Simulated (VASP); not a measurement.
Here is a VASP 6.6.1 calculation.

The input INCAR:

```
PREC = Accurate
ENCUT = 520
EDIFF = 1E-6
ISMEAR = -1
SIGMA = 0.05
LREAL = Auto
LASPH = True
NELM = 80
ALGO = Normal
ISIF = 2
LWAVE = False
LCHARG = False
GGA = PS
NBANDS = 102
NELECT = 166.0
```

Contents of KPOINTS:

```
regular mesh
0
Gamma
  1 2 2
```

File POSCAR:

```
Li3Sc4Si4O16
1.0
   10.3072000000      0.0000000000      0.0000000000
    0.0000000000      5.9006000000      0.0000000000
    0.0000000000      0.0000000000      4.7611000000
Li Sc Si O
3 4 4 16
Direct
    0.0245653524      0.4629020778      0.0281867636
    0.5071794474      0.0168457445      0.4859381235
    0.4923548587      0.5205741789      0.5030560165
    0.2742257839      0.7768701488      0.0385415135
    0.7338850512      0.2539741721      0.9490033816
    0.2215150574      0.2493136291      0.5336581882
    0.7739541292      0.7448225604      0.4908109471
    0.1020548743      0.7305189303      0.5814622671
    0.9021072648      0.2480086771      0.4096952385
    0.4166990065      0.2683455920      0.0791623784
    0.5845331419      0.7610073552      0.9278738107
    0.1090887923      0.7040639935      0.2474848249
    0.8983817138      0.2463308816      0.7395349814
    0.3927351754      0.2481781514      0.7463191279
    0.5964180379      0.7540419618      0.2714918821
    0.4371798355      0.7478392028      0.8048350171
    0.5607536479      0.2433142392      0.1763878095
    0.0465887923      0.2426024472      0.3095083069
    0.9532656784      0.7306206149      0.6851567915
    0.1844535858      0.9426160052      0.6928860978
    0.8207175567      0.4544453106      0.2556131986
    0.3233661906      0.0598583195      0.2202222176
    0.6634100435      0.5470121683      0.7772783600
    0.8120343061      0.0282683117      0.2752305140
    0.1651660975      0.5242348236      0.7645712125
    0.6628861378      0.9579364810      0.7592573145
    0.3435753648      0.4844931024      0.2362059188
```

Potentials or basis: VASP PAW PBE potentials, release 64 (Li_sv, Sc_sv, Si, O).

Run with:

```console
$ cat potpaw_PBE.64/Li_sv/POTCAR potpaw_PBE.64/Sc_sv/POTCAR potpaw_PBE.64/Si/POTCAR potpaw_PBE.64/O/POTCAR > POTCAR
$ mpirun -np 1 vasp_std > vasp.out
```

Q: Predict the band gap on the k mesh.

A: 4.24 eV, direct.

Q: Predict the largest force.

A: 2.836 eV/Å.

Forces in eV/Å, atoms in the order of the input:
```
Li  -0.205  0.512 -0.491
Li   0.110 -0.203  0.162
Li   0.019  0.085  0.062
Sc  -0.932 -1.312 -0.610
Sc  -0.143 -0.640  0.835
Sc  -0.558  0.325 -0.926
Sc   1.499  0.068 -0.097
Si  -2.731 -0.319 -0.415
Si  -1.454 -1.917 -0.687
Si  -2.780  0.025 -0.561
Si   0.006 -0.905  1.098
O    0.493  0.254 -0.058
O   -0.390  0.302  1.490
O    0.917  0.298 -0.526
O   -0.731 -0.008 -1.232
O    0.933  0.234 -0.256
O    0.787 -0.146  1.152
O    2.293  0.005 -0.538
O   -1.211  0.172 -0.348
O    0.702  0.953  0.942
O    0.298  0.421  0.158
O    1.193  0.995  0.502
O   -0.319 -0.514 -0.074
O    0.869  1.496  0.053
O    1.127 -0.851 -0.180
O   -0.118  1.228  0.208
O    0.324 -0.556  0.338
```

Caveat: the k mesh is coarse (spacing up to 0.66 Å⁻¹), so the values aren't converged; the cell carries a net charge on a neutralising background, which shifts energy and pressure; the cell is charged against a uniform background, so pressure and absolute levels hang on convention; the PAW data sets were made with another functional, which shifts forces and pressure a little.

Time and hardware: the PBEsol single point behind this (27 atoms in its input) took 3.8 min (wall time) on one MPI rank of Intel Xeon Platinum 8488C (Sapphire Rapids). The host was shared, so the time is rough.
